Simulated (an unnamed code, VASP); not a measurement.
# Cross-check of BaS between VASP and the unnamed code

Aim: how closely do two programs agree when they are given the same cell, functional and k mesh?

Main program and level: unnamed code; plane waves, with VASP 6.6.1 beside it; elastic constants at LDA and relaxation of cell and atoms at r2SCAN.

## 1. Set-up

The structure is cubic, space group Fm-3m (No. 225). Conventional cell: a = 6.303 Å, b = 6.303 Å, c = 6.303 Å, α = 90.00°, β = 90.00°, γ = 90.00°. Ba has 6 S at 3.15 Å nearest. S has 6 Ba at 3.15 Å nearest. Farther neighbours and most contacts between anions are not listed.

Structure file:

```cif
data_structure
_symmetry_space_group_name_H-M 'Fm-3m'
_symmetry_Int_Tables_number 225
_cell_length_a 6.3028
_cell_length_b 6.3028
_cell_length_c 6.3028
_cell_angle_alpha 90.000
_cell_angle_beta 90.000
_cell_angle_gamma 90.000
_cell_volume 250.38
loop_
_atom_site_label
_atom_site_type_symbol
_atom_site_symmetry_multiplicity
_atom_site_Wyckoff_symbol
_atom_site_fract_x
_atom_site_fract_y
_atom_site_fract_z
_atom_site_occupancy
Ba1 Ba 4 a 0.00000 0.00000 0.00000 1
S1 S 4 b 0.50000 0.00000 0.00000 1
```

## 2. VASP: elastic constants, LDA

Elastic constants are differences of stresses under small strains, so they test the stress and the mesh.

Lines of VASP's logs that name or quote its potential files are left out.

Contents of INCAR:

```
SYSTEM = BaS
PREC = Accurate
ENCUT = 700
EDIFF = 1E-08
NELM = 100
ISMEAR = 0
SIGMA = 0.03
LREAL = .FALSE.
ALGO = Normal
GGA = CA
NBANDS = 14
LORBIT = 11
LWAVE = .FALSE.
LCHARG = .FALSE.
KPAR = 4
IBRION = 6
NFREE = 2
POTIM = 0.015
ISIF = 3
NSW = 1
```

Contents of POSCAR:

```
BaS
1.0
    0.0000000000      3.1514116079      3.1514116079
    3.1514116079      0.0000000000      3.1514116079
    3.1514116079      3.1514116079      0.0000000000
Ba S
1 1
Direct
    0.0000000000      0.0000000000      0.0000000000
    0.5000000000      0.5000000000      0.5000000000
```

Contents of KPOINTS:

```
Automatic mesh
0
Gamma
8 8 8
0 0 0
```

The projector-augmented-wave data sets are Ba_sv and S (LDA family, release 64).

Launch:

```sh
> mpirun -np 4 vasp_std
```

Numbers of over 12 decimals in the logs are rounded to 6 here.

Log:

```text
[banner, memory and clock lines left out]
running    4 mpi-ranks, on    1 nodes
 distrk:  each k-point on    1 cores,    4 groups
 distr:  one band on    1 cores,    1 groups

 POSCAR found type information on POSCAR BaS
 POSCAR found :  2 types and       2 ions
 LDA part: xc-table for (Slater(with rela. corr.)+CA(PZ))
 , standard interpolation
 POSCAR, INCAR and KPOINTS ok, starting setup
 FFT: planning ... GRIDC
 FFT: planning ... GRID_SOFT
 FFT: planning ... GRID
 WAVECAR not read
 entering main loop
       N       E                     dE             d eps       ncg     rms          rms(c)
DAV:   1     0.990488675582E+02    0.99049E+02   -0.84176E+03   812   0.128E+03
DAV:   2    -0.550389294041E+01   -0.10455E+03   -0.95563E+02  1074   0.195E+02
DAV:   3    -0.115670016137E+02   -0.60631E+01   -0.60132E+01  1162   0.501E+01
DAV:   4    -0.116912143441E+02   -0.12421E+00   -0.12417E+00  1068   0.694E+00
DAV:   5    -0.116927386237E+02   -0.15243E-02   -0.15240E-02  1170   0.661E-01    0.513E+00
DAV:   6    -0.112031618079E+02    0.48958E+00   -0.77848E-01   962   0.516E+00    0.359E+00
DAV:   7    -0.111801992340E+02    0.22963E-01   -0.15627E-01  1052   0.217E+00    0.198E+00
DAV:   8    -0.111758207665E+02    0.43785E-02   -0.19911E-02   908   0.855E-01    0.176E-01
DAV:   9    -0.111749167596E+02    0.90401E-03   -0.29894E-03   998   0.339E-01    0.131E-01
DAV:  10    -0.111750757286E+02   -0.15897E-03   -0.25733E-04   926   0.119E-01    0.303E-02
DAV:  11    -0.111750574444E+02    0.18284E-04   -0.63707E-05  1010   0.486E-02    0.144E-02
DAV:  12    -0.111750582279E+02   -0.78352E-06   -0.59050E-06   908   0.144E-02    0.101E-02
DAV:  13    -0.111750582772E+02   -0.49271E-07   -0.52320E-07   986   0.496E-03    0.729E-04
DAV:  14    -0.111750582525E+02    0.24682E-07   -0.78291E-08   986   0.211E-03    0.528E-04
DAV:  15    -0.111750582529E+02   -0.33492E-09   -0.66635E-09   576   0.558E-04
   1 F= -.11175058E+02 E0= -.11175058E+02  d E =-.313776E-19
[... from here on, the cycles between the ionic steps are left out ...]
   2 F= -.11170345E+02 E0= -.11170345E+02  d E =-.745876E-11
   3 F= -.11169488E+02 E0= -.11169488E+02  d E =-.251435E-14
   9 F= -.11174242E+02 E0= -.11174242E+02  d E =-.832236E-17
  10 F= -.11174242E+02 E0= -.11174242E+02  d E =-.831209E-17
  11 F= -.11174242E+02 E0= -.11174242E+02  d E =-.832270E-17
  12 F= -.11174242E+02 E0= -.11174242E+02  d E =-.831153E-17
  13 F= -.11174242E+02 E0= -.11174242E+02  d E =-.831785E-17
  14 F= -.11174804E+02 E0= -.11174804E+02  d E =-.300601E-19
  15 F= -.11174804E+02 E0= -.11174804E+02  d E =-.300574E-19
  16 F= -.11174804E+02 E0= -.11174804E+02  d E =-.300568E-19
 Finite differences progress:
  Degree of freedom:   8/  8
  Displacement:        1/  2
  Total:              15/ 16
 bond charge predicted
       N       E                     dE             d eps       ncg     rms          rms(c)
DAV:   1    -0.111732641210E+02    0.15403E-02   -0.70954E-01  1754   0.370E+00    0.299E-01
DAV:   2    -0.111750190900E+02   -0.17550E-02   -0.22250E-02  2114   0.851E-01    0.118E-01
DAV:   3    -0.111748620527E+02    0.15704E-03   -0.32249E-04  2042   0.113E-01    0.613E-02
DAV:   4    -0.111748064273E+02    0.55625E-04   -0.27228E-04  2030   0.884E-02    0.255E-02
DAV:   5    -0.111748088518E+02   -0.24245E-05   -0.33879E-05  1886   0.332E-02    0.143E-02
DAV:   6    -0.111748041589E+02    0.46929E-05   -0.94424E-06  2090   0.177E-02    0.152E-02
DAV:   7    -0.111748047082E+02   -0.54929E-06   -0.39875E-06  1946   0.106E-02    0.256E-02
DAV:   8    -0.111748044878E+02    0.22037E-06   -0.26873E-07  1976   0.296E-03    0.192E-02
DAV:   9    -0.111748044423E+02    0.45533E-07   -0.57556E-08  1952   0.132E-03    0.136E-02
DAV:  10    -0.111748044203E+02    0.22006E-07   -0.47884E-09  1054   0.398E-04    0.110E-02
DAV:  11    -0.111748043988E+02    0.21487E-07   -0.10110E-08  1342   0.563E-04    0.696E-03
DAV:  12    -0.111748043926E+02    0.61971E-08   -0.18808E-09   946   0.259E-04
  17 F= -.11174804E+02 E0= -.11174804E+02  d E =-.300723E-19
 Finite differences progress:
  Degree of freedom:   8/  8
  Displacement:        2/  2
  Total:              16/ 16
```

OUTCAR, selected parts (step 2):

```text
ion  position               nearest neighbor table
   1  0.000  0.000  0.000-   2 3.15   2 3.15   2 3.15   2 3.15   2 3.15   2 3.15
   2  0.500  0.500  0.500-   1 3.15   1 3.15   1 3.15   1 3.15   1 3.15   1 3.15

  LATTYP: Found a face centered cubic cell.
 ALAT       =     6.3028232158

 Subroutine GETGRP returns: Found 48 space group operations
 (whereof 48 operations were pure point group operations)

The static configuration has the point symmetry O_h .

 Found     29 irreducible k-points:

   k-points           NKPTS =     29   k-points in BZ     NKDIM =     29   number of bands    NBANDS=     14

   dimension x,y,z NGX =    40 NGY =   40 NGZ =   40
   dimension x,y,z NGXF=    80 NGYF=   80 NGZF=   80

   ENCUT  =  700.0 eV  51.45 Ry    7.17 a.u.   9.61  9.61  9.61*2*pi/ulx,y,z

   NELECT =      16.0000    total number of electrons

 k-points in reciprocal lattice and weights: Automatic mesh
   0.00000000  0.00000000  0.00000000       0.002
   0.12500000  0.00000000  0.00000000       0.016
   0.25000000  0.00000000  0.00000000       0.016
   0.37500000  0.00000000  0.00000000       0.016
   0.50000000  0.00000000  0.00000000       0.008
   0.12500000  0.12500000  0.00000000       0.012
   0.25000000  0.12500000  0.00000000       0.047
   0.37500000  0.12500000  0.00000000       0.047
   0.50000000  0.12500000  0.00000000       0.047
[...]
-0.37500000  0.50000000  0.12500000       0.023
  -0.25000000  0.50000000  0.25000000       0.012

 average (electrostatic) potential at core
       1 -35.7086       2 -88.1601

 E-fermi :   1.6363

 k-point     1 :       0.0000    0.0000    0.0000
  band No.  band energies     occupation
    ...
      4      -9.4916      2.00000
      5      -8.9202      2.00000
      6       1.4570      2.00000
      7       1.4570      2.00000
      8       1.4571      2.00000
      9       4.9671      0.00000
     10       5.1587      0.00000
     11       5.1592      0.00000
     12       5.1592      0.00000
     13       6.1874      0.00000
    ...

 k-point     2 :       0.1250    0.0000    0.0000
  band No.  band energies     occupation
    ...
      4      -9.4984      2.00000
      5      -8.5069      2.00000
      6       1.0028      2.00000
      7       1.2204      2.00000
      8       1.2208      2.00000
      9       5.1608      0.00000
     10       5.4064      0.00000
     11       5.4067      0.00000
     12       5.6083      0.00000
     13       6.6807      0.00000
    ...

 k-point     3 :       0.2500    0.0000    0.0000
  band No.  band energies     occupation
    ...
      4      -9.5146      2.00000
      5      -7.9772      2.00000
      6       0.1990      2.00000
      7       0.7608      2.00000
      8       0.7611      2.00000
      9       5.4033      0.00000
     10       6.0989      0.00000
     11       6.0989      0.00000
     12       6.8505      0.00000
     13       7.9025      0.00000
    ...

  Total        0.0095102      0.0046110      0.0046110      0.0000000      0.0000000      0.0000000
  in kB        0.2434180      0.1180223      0.1180223      0.0000000      0.0000000      0.0000000
  external PRESSURE =       0.1598209 kB  Pullay stress =       0.0000000 kB

  energy-cutoff  :      700.00
  volume of cell :       62.60
      direct lattice vectors                 reciprocal lattice vectors
     0.000000000  3.151411608  3.151411608    -0.158659059  0.158659059  0.158659059
     3.151411608  0.000000000  3.151411608     0.158659059 -0.158659059  0.158659059
     3.151411608  3.151411608  0.000000000     0.158659059  0.158659059 -0.158659059

 POSITION                                       TOTAL-FORCE (eV/Angst)
 -----------------------------------------------------------------------------------
      0.00000      0.00000      0.00000        -0.033864      0.000000      0.000000
      3.13641      3.15141      3.15141         0.033864      0.000000      0.000000
 -----------------------------------------------------------------------------------
    total drift:                               -0.000014     -0.000000     -0.000000

  FREE ENERGIE OF THE ION-ELECTRON SYSTEM (eV)
  ---------------------------------------------------
  free  energy   TOTEN  =       -11.1748043926 eV

  energy  without entropy=      -11.1748043926  energy(sigma->0) =      -11.17480439

  SYMMETRIZED ELASTIC MODULI (kBar)
 Direction    XX          YY          ZZ          XY          YZ          ZX
 --------------------------------------------------------------------------------
 XX        1171.3936    173.2754    173.2754      0.0000     -0.0000     -0.0000
 YY         173.2754   1171.3936    173.2754     -0.0000      0.0000      0.0000
 ZZ         173.2754    173.2754   1171.3936     -0.0000      0.0000      0.0000
 XY           0.0000     -0.0000     -0.0000    186.7646     -0.0000      0.0000
 YZ          -0.0000      0.0000      0.0000     -0.0000    186.7646      0.0000
 ZX          -0.0000      0.0000      0.0000      0.0000      0.0000    186.7646
 --------------------------------------------------------------------------------

 Eigenvectors and eigenvalues of the dynamical matrix
 ----------------------------------------------------

   1 f  =    4.607526 THz    28.949938 2PiTHz  153.690514 cm-1    19.055187 meV
             X         Y         Z           dx          dy          dz
      0.000000  0.000000  0.000000     0.000000    0.435266    0.000000
      3.151412  3.151412  3.151412     0.000000   -0.900302    0.000000

   2 f  =    4.607526 THz    28.949938 2PiTHz  153.690514 cm-1    19.055187 meV
             X         Y         Z           dx          dy          dz
      0.000000  0.000000  0.000000    -0.435266    0.000000    0.000000
      3.151412  3.151412  3.151412     0.900302    0.000000    0.000000

   3 f  =    4.607526 THz    28.949938 2PiTHz  153.690514 cm-1    19.055187 meV
             X         Y         Z           dx          dy          dz
      0.000000  0.000000  0.000000     0.000000    0.000000   -0.435266
      3.151412  3.151412  3.151412     0.000000    0.000000    0.900302

   4 f/i=    0.000925 THz     0.005809 2PiTHz    0.030839 cm-1     0.003824 meV
             X         Y         Z           dx          dy          dz
      0.000000  0.000000  0.000000     0.900302    0.000000    0.000000
      3.151412  3.151412  3.151412     0.435266    0.000000    0.000000

   5 f/i=    0.000925 THz     0.005809 2PiTHz    0.030839 cm-1     0.003824 meV
             X         Y         Z           dx          dy          dz
      0.000000  0.000000  0.000000     0.000000   -0.900302    0.000000
      3.151412  3.151412  3.151412     0.000000   -0.435266    0.000000

   6 f/i=    0.000925 THz     0.005809 2PiTHz    0.030839 cm-1     0.003824 meV
             X         Y         Z           dx          dy          dz
      0.000000  0.000000  0.000000     0.000000    0.000000    0.900302
      3.151412  3.151412  3.151412     0.000000    0.000000    0.435266

 ELASTIC MODULI CONTR FROM IONIC RELAXATION (kBar)
 Direction    XX          YY          ZZ          XY          YZ          ZX
 --------------------------------------------------------------------------------
 XX           0.0000      0.0000      0.0000      0.0000      0.0000      0.0000
 YY           0.0000      0.0000      0.0000      0.0000      0.0000      0.0000
 ZZ           0.0000      0.0000      0.0000      0.0000      0.0000      0.0000
 XY           0.0000      0.0000      0.0000      0.0000      0.0000      0.0000
 YZ           0.0000      0.0000      0.0000      0.0000      0.0000      0.0000
 ZX           0.0000      0.0000      0.0000      0.0000      0.0000      0.0000
 --------------------------------------------------------------------------------

 TOTAL ELASTIC MODULI (kBar)
 Direction    XX          YY          ZZ          XY          YZ          ZX
 --------------------------------------------------------------------------------
 XX        1171.3936    173.2754    173.2754      0.0000     -0.0000     -0.0000
 YY         173.2754   1171.3936    173.2754     -0.0000      0.0000      0.0000
 ZZ         173.2754    173.2754   1171.3936     -0.0000      0.0000      0.0000
 XY           0.0000     -0.0000     -0.0000    186.7646     -0.0000      0.0000
 YZ          -0.0000      0.0000      0.0000     -0.0000    186.7646      0.0000
 ZX          -0.0000      0.0000      0.0000      0.0000      0.0000    186.7646
 --------------------------------------------------------------------------------

 total charge
# of ion       s       p       d       tot
------------------------------------------
    1        2.012   5.607   0.308   7.928
    2        1.323   2.420   0.000   3.743
--------------------------------------------------
tot          3.335   8.027   0.308  11.670

[... 3 further parts left out ...]
```

CONTCAR:

```
BaS
   1.00000000000000
     0.0000000000000000    3.1514116079000001    3.1514116079000001
     3.1514116079000001    0.0000000000000000    3.1514116079000001
     3.1514116079000001    3.1514116079000001    0.0000000000000000
  Ba              S
     1     1
Direct
     0.0000000000000000    0.0000000000000000    0.0000000000000000
     0.5023798858839001    0.4976201141160999    0.4976201141160999
```

The last energy, forces, stress and levels in OUTCAR belong to the last displaced cell, not to the cell of POSCAR.

(Continued in part 2 of 2.)

[Lines on the potential files, build, host, timing and source positions are cut from VASP's logs without a mark.]

[Logs are printed without paths, hosts, clocks, repeated set-up lines and the standing remarks that a program may print on its own settings, such as how far it seeks lower states.]

[Hosts, paths, dates, database ids (printed as entryN), source tags and the programs' standing remarks are cut or masked in the printed files.]
